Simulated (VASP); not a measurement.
# BaTiO3 (Amm2) in VASP: further runs

Runs on BaTiO3. Level: PBEsol. Tasks: single point.

All numbers are computed with VASP 6.6.1; they aren't measurements. Logs are shortened: lines on timing, memory, paths and dates and some standing lists are left out, and cuts for length are marked.

## 1. The cell of the first run

Symmetry: Amm2, No. 38, orthorhombic system. Conventional cell: a = 4.029 Å, b = 5.770 Å, c = 5.609 Å, α = 90.00°, β = 90.00°, γ = 90.00°. Within 3.6 Å of Ba (site symmetry mm2) lie 12 O at 2.72 to 2.89 Å and 8 Ti at 3.39 to 3.52 Å. Ti (site symmetry mm2) has 6 O at 1.88 to 2.15 Å within 2.5 Å. O (site symmetry mm2) has 2 Ti at 2.02 Å within 2.7 Å. O (site symmetry m) has 2 Ti at 1.88 to 2.15 Å within 2.5 Å.

## 2. Single point, PBEsol

INCAR

```
PREC = Accurate ; ENCUT = 520
EDIFF = 1E-6 ; ISMEAR = -1
SIGMA = 0.02 ; LREAL = False
LASPH = True ; NELM = 80
ALGO = Normal ; ISIF = 2
LWAVE = False ; LCHARG = False
GGA = PS ; NBANDS = 51
```

KPOINTS

```
Automatic mesh
0
Gamma
  7 5 5
```

POSCAR

```
BaTiO3
1.0
    4.0292386800      0.0000000000      0.0000000000
    0.0000000000      5.7699217200      0.0000000000
    0.0000000000      0.0000000000      5.6091042280
Ba Ti O
2 2 6
Direct
    0.0000000000      0.0000000000      0.0069755000
    0.0000000000      0.5000000000      0.5069755000
    0.5000000000      0.0000000000      0.5198276000
    0.5000000000      0.5000000000      0.0198276000
    0.0000000000      0.0000000000      0.4914393000
    0.5000000000      0.7544412000      0.7393188000
    0.5000000000      0.2455588000      0.7393188000
    0.0000000000      0.5000000000      0.9914393000
    0.5000000000      0.2544412000      0.2393188000
    0.5000000000      0.7455588000      0.2393188000
```

Potentials or basis: VASP PAW PBE potentials, release 64 (Ba_sv, Ti_sv, O).

Command:

```sh
> cat potpaw_PBE.64/Ba_sv/POTCAR potpaw_PBE.64/Ti_sv/POTCAR potpaw_PBE.64/O/POTCAR > POTCAR
> mpirun -np 1 vasp_std > vasp.out
```

OUTCAR:

```text
PREC = Accurate
   ENCUT = 520
   EDIFF = 1E-6
   ISMEAR = -1
   LREAL = False
   LASPH = True
   NELM = 80
   ISIF = 2
   GGA = PS

 ion  position               nearest neighbor table
   1  0.000  0.000  0.007-   5 2.72   9 2.81  10 2.81   9 2.81  10 2.81   6 2.88   7 2.88   6 2.88
                             7 2.88   8 2.89   8 2.89   5 2.89   3 3.39   3 3.39   3 3.51   3 3.51
   2  0.000  0.500  0.507-   8 2.72   7 2.81   6 2.81   6 2.81   7 2.81   9 2.88  10 2.88   9 2.88
                            10 2.88   5 2.89   5 2.89   8 2.89   4 3.39   4 3.39   4 3.51   4 3.51
   3  0.500  0.000  0.520-   6 1.88   7 1.88   5 2.02   5 2.02  10 2.15   9 2.15   1 3.39   1 3.39
                             1 3.51   1 3.51   2 3.52   2 3.52   2 3.52   2 3.52
   4  0.500  0.500  0.020-   9 1.88  10 1.88   8 2.02   8 2.02   6 2.15   7 2.15   2 3.39   2 3.39
                             2 3.51   2 3.51   1 3.52   1 3.52   1 3.52   1 3.52
   5  0.000  0.000  0.491-   3 2.02   3 2.02   1 2.72   2 2.89   2 2.89   1 2.89
   6  0.500  0.754  0.739-   3 1.88   4 2.15   2 2.81   2 2.81   1 2.88   1 2.88
   7  0.500  0.246  0.739-   3 1.88   4 2.15   2 2.81   2 2.81   1 2.88   1 2.88
   8  0.000  0.500  0.991-   4 2.02   4 2.02   2 2.72   1 2.89   1 2.89   2 2.89
   9  0.500  0.254  0.239-   4 1.88   3 2.15   1 2.81   1 2.81   2 2.88   2 2.88
  10  0.500  0.746  0.239-   4 1.88   3 2.15   1 2.81   1 2.81   2 2.88   2 2.88

  LATTYP: Found a simple orthorhombic cell.
 ALAT       =     4.0292386800
 B/A-ratio  =     1.3921002635
 C/A-ratio  =     1.4320128884

  Lattice vectors:

 A1 = (  -4.0292386800,   0.0000000000,   0.0000000000)
 A2 = (   0.0000000000,   0.0000000000,   5.6091042280)
 A3 = (   0.0000000000,   5.7699217200,   0.0000000000)

Analysis of symmetry for initial positions (statically):
=====================================================================
 Subroutine PRICEL returns following result:

  LATTYP: Found a base centered orthorhombic cell.
 ALAT       =     5.6091042280
 B/A-ratio  =     1.0286707976
 C/A-ratio  =     0.7183390638

  Lattice vectors:

 A1 = (   0.0000000000,  -2.8849608600,  -2.8045521140)
 A2 = (   0.0000000000,   2.8849608600,  -2.8045521140)
 A3 = (   4.0292386800,   0.0000000000,   0.0000000000)

   2 primitive cells build up your supercell.

 Routine SETGRP: Setting up the symmetry group for a
 simple orthorhombic supercell.

 Subroutine GETGRP returns: Found  4 space group operations
 (whereof  4 operations were pure point group operations)
 out of a pool of  8 trial point group operations.

The static configuration has the point symmetry C_2v.

Analysis of symmetry for dynamics (positions and initial velocities):
=====================================================================
[... 135 lines left out ...]
   ISYM   =      2    0-nonsym 1-usesym 2-fastsym
   POTIM  = 0.5000    time-step for ionic-motion
   TEBEG  =    0.0;   TEEND  =   0.0 temperature during run
   PSTRESS=    0.0 pullay stress
   NELECT =      80.0000    total number of electrons
   NUPDOWN=      -1.0000    fix difference up-down
   EMIN   =  10.00;   EMAX   =-10.00  energy-range for DOS
   EFERMI =   0.00;   METHOD = LEGACY
   ISMEAR =    -1;   SIGMA  =   0.02  broadening in eV -4-tet -1-fermi 0-gaus
   EFERMI_NEDOS =   21; number of points for ismear=-14 and -15
   IALGO  =     38    algorithm
   IMIX   =      4    mixing-type and parameters
     AMIX     =   0.40;   BMIX     =  1.00
     AMIX_MAG =   1.60;   BMIX_MAG =  1.00
  volume/ion in A,a.u.               =      13.04        88.00
  Fermi-wavevector in a.u.,A,eV,Ry     =   1.391050  2.628703 26.327540  1.935020
  Thomas-Fermi vector in A             =   2.514926
   LORBIT       =      0    0 simple, 1 ext, 2 COOP (PROOUT), +10 PAW based schemes
   GGA     = PS    functional components
   LHFCALC =     F    Hartree Fock is set to
   AEXX    =    0.0000 exact exchange contribution
   IVDW    =     0    specifies the selected vdW correction
   LEPSILON=     F    determine dielectric tensor
   LRPA    =     F    only Hartree local field effects (RPA)
 non-spin polarized calculation
  energy-cutoff  :      520.00
  volume of cell :      130.40
 maximum number of plane-waves:      3534
 NGX is ok and might be reduce to    30
   NGX = 15   NGY = 21   NGZ = 21

 number of electron      79.9999976 magnetization

 Free energy of the ion-electron system (eV)
  ---------------------------------------------------
  ext. energy  EPLUGINS =         0.00000000
  ---------------------------------------------------
  free energy    TOTEN  =       -83.93493506 eV

  energy without entropy =      -83.93493506  energy(sigma->0) =      -83.93493506

 E-fermi :   3.9363     XC(G=0): -11.4167

 val. band max:        3.5188121901   @ k =   0.4286   0.0000   0.0000
 cond. band min:       5.6202744922   @ k =   0.0000   0.0000   0.0000
 fundamental gap:      2.1014623021
 Fermi energy:         3.9362657966

 k-point     1 :       0.0000    0.0000    0.0000
  band No.  band energies     occupation
      1     -52.6685      2.00000
      2     -52.6665      2.00000
      3     -29.0861      2.00000
      4     -29.0684      2.00000
      5     -29.0407      2.00000
      6     -29.0194      2.00000
[... 1285 lines left out ...]
     50      10.7688      0.00000
     51      11.1145      0.00000

 [... further k-points ...]
[... 5 lines left out ...]
  --------------------------------------------------------------------------------------
  -------------------------------------------------------------------------------------
  Total       -3.8280339     -4.5369941      1.4613116      0.0000000      0.0000000      0.0000000
  in kB      -47.0327017    -55.7432609     17.9542383      0.0000000      0.0000000      0.0000000
  external PRESSURE =     -28.2739081 kB  Pullay stress =       0.0000000 kB

 VOLUME and BASIS-vectors are now :
 -----------------------------------------------------------------------------
  energy-cutoff  :      520.00
  volume of cell :      130.40
      direct lattice vectors                 reciprocal lattice vectors
     4.029238680  0.000000000  0.000000000     0.248185843  0.000000000  0.000000000
     0.000000000  5.769921720  0.000000000     0.000000000  0.173312577  0.000000000
     0.000000000  0.000000000  5.609104228     0.000000000  0.000000000  0.178281586

 POSITION                                       TOTAL-FORCE (eV/Angst)
 -----------------------------------------------------------------------------------
      0.00000      0.00000      0.03913        -0.000000      0.000000     -0.038187
      0.00000      2.88496      2.84368        -0.000000      0.000000     -0.038187
      2.01462      0.00000      2.91577         0.000000      0.000000      0.019084
      2.01462      2.88496      0.11122         0.000000     -0.000000      0.019084
      0.00000      0.00000      2.75653        -0.000000     -0.000000      0.120798
      2.01462      4.35307      4.14692        -0.000000      0.122479     -0.050847
      2.01462      1.41686      4.14692         0.000000     -0.122479     -0.050847
      0.00000      2.88496      5.56109        -0.000000      0.000000      0.120798
      2.01462      1.46811      1.34236        -0.000000      0.122479     -0.050847
      2.01462      4.30182      1.34236        -0.000000     -0.122479     -0.050847
 -----------------------------------------------------------------------------------
    total drift:                                0.000000      0.000000     -0.000002

  FREE ENERGIE OF THE ION-ELECTRON SYSTEM (eV)
  ---------------------------------------------------
  free  energy   TOTEN  =       -83.9349350642 eV

  energy  without entropy=      -83.9349350642  energy(sigma->0) =      -83.93493506
```

OSZICAR:

```text
N       E                     dE             d eps       ncg     rms          rms(c)
DAV:   1     0.995445009238E+03    0.99545E+03   -0.39881E+04  3672   0.170E+03
DAV:   2     0.525698485280E+02   -0.94288E+03   -0.88408E+03  3996   0.485E+02
DAV:   3    -0.945638467192E+02   -0.14713E+03   -0.14373E+03  4942   0.183E+02
DAV:   4    -0.103749108859E+03   -0.91853E+01   -0.91646E+01  5584   0.436E+01
DAV:   5    -0.104173980634E+03   -0.42487E+00   -0.42463E+00  5192   0.785E+00    0.324E+01
DAV:   6    -0.839932045708E+02    0.20181E+02   -0.10902E+02  5484   0.725E+01    0.139E+01
DAV:   7    -0.843180627706E+02   -0.32486E+00   -0.22140E+01  5181   0.261E+01    0.946E+00
DAV:   8    -0.839145211149E+02    0.40354E+00   -0.20054E+00  5336   0.106E+01    0.371E+00
DAV:   9    -0.839447127065E+02   -0.30192E-01   -0.50137E-01  4599   0.319E+00    0.140E+00
DAV:  10    -0.839426207830E+02    0.20919E-02   -0.16830E-01  5027   0.226E+00    0.769E-01
DAV:  11    -0.839352454618E+02    0.73753E-02   -0.23840E-02  5393   0.117E+00    0.155E-01
DAV:  12    -0.839349785254E+02    0.26694E-03   -0.27446E-03  4629   0.365E-01    0.573E-02
DAV:  13    -0.839349957260E+02   -0.17201E-04   -0.70537E-04  5341   0.187E-01    0.695E-02
DAV:  14    -0.839349522963E+02    0.43430E-04   -0.13629E-04  4635   0.667E-02    0.337E-02
DAV:  15    -0.839349346209E+02    0.17675E-04   -0.68142E-05  5082   0.504E-02    0.456E-03
DAV:  16    -0.839349356496E+02   -0.10286E-05   -0.55591E-06  3796   0.160E-02    0.836E-03
DAV:  17    -0.839349350642E+02    0.58538E-06   -0.56652E-07  2695   0.757E-03
   1 F= -.83934935E+02 E0= -.83934935E+02  d E =-.172357E-10
```

stdout:

```text
POSCAR found type information on POSCAR BaTiO
 POSCAR found :  3 types and      10 ions
 scaLAPACK will be used
 -----------------------------------------------------------------------------
|                                                                             |
|                                                                             |
|     You enforced a specific xc type in the INCAR file but a different       |
|     I HOPE YOU KNOW WHAT YOU ARE DOING!                                     |
|                                                                             |
 -----------------------------------------------------------------------------

 LDA part: xc-table for (Slater+PW92), standard interpolation
 POSCAR, INCAR and KPOINTS ok, starting setup
 FFT: planning ... GRIDC
 FFT: planning ... GRID_SOFT
 FFT: planning ... GRID
 WAVECAR not read
 entering main loop
```

Wall time 6 min (1 thread of AMD EPYC 7R43 (Zen 3), shared host); peak memory 0.32 GiB.

What came out:

```
Free energy            : -83.9349 eV
Pressure               : -2.8 GPa
Largest force          : 0.133 eV/Å
Band gap on the k mesh : 2.10 eV
```

Forces in eV/Å, atoms in the order of the input:
```
Ba   0.000  0.000 -0.038
Ba   0.000  0.000 -0.038
Ti   0.000  0.000  0.019
Ti   0.000  0.000  0.019
O    0.000  0.000  0.121
O    0.000  0.122 -0.051
O    0.000 -0.122 -0.051
O    0.000  0.000  0.121
O    0.000  0.122 -0.051
O    0.000 -0.122 -0.051
```

Caveat: the PAW data sets were made with another functional, which shifts forces and pressure a little; spin-orbit coupling is left out, which moves the levels of the heavy elements.

(Continued in part 2 of 2.)
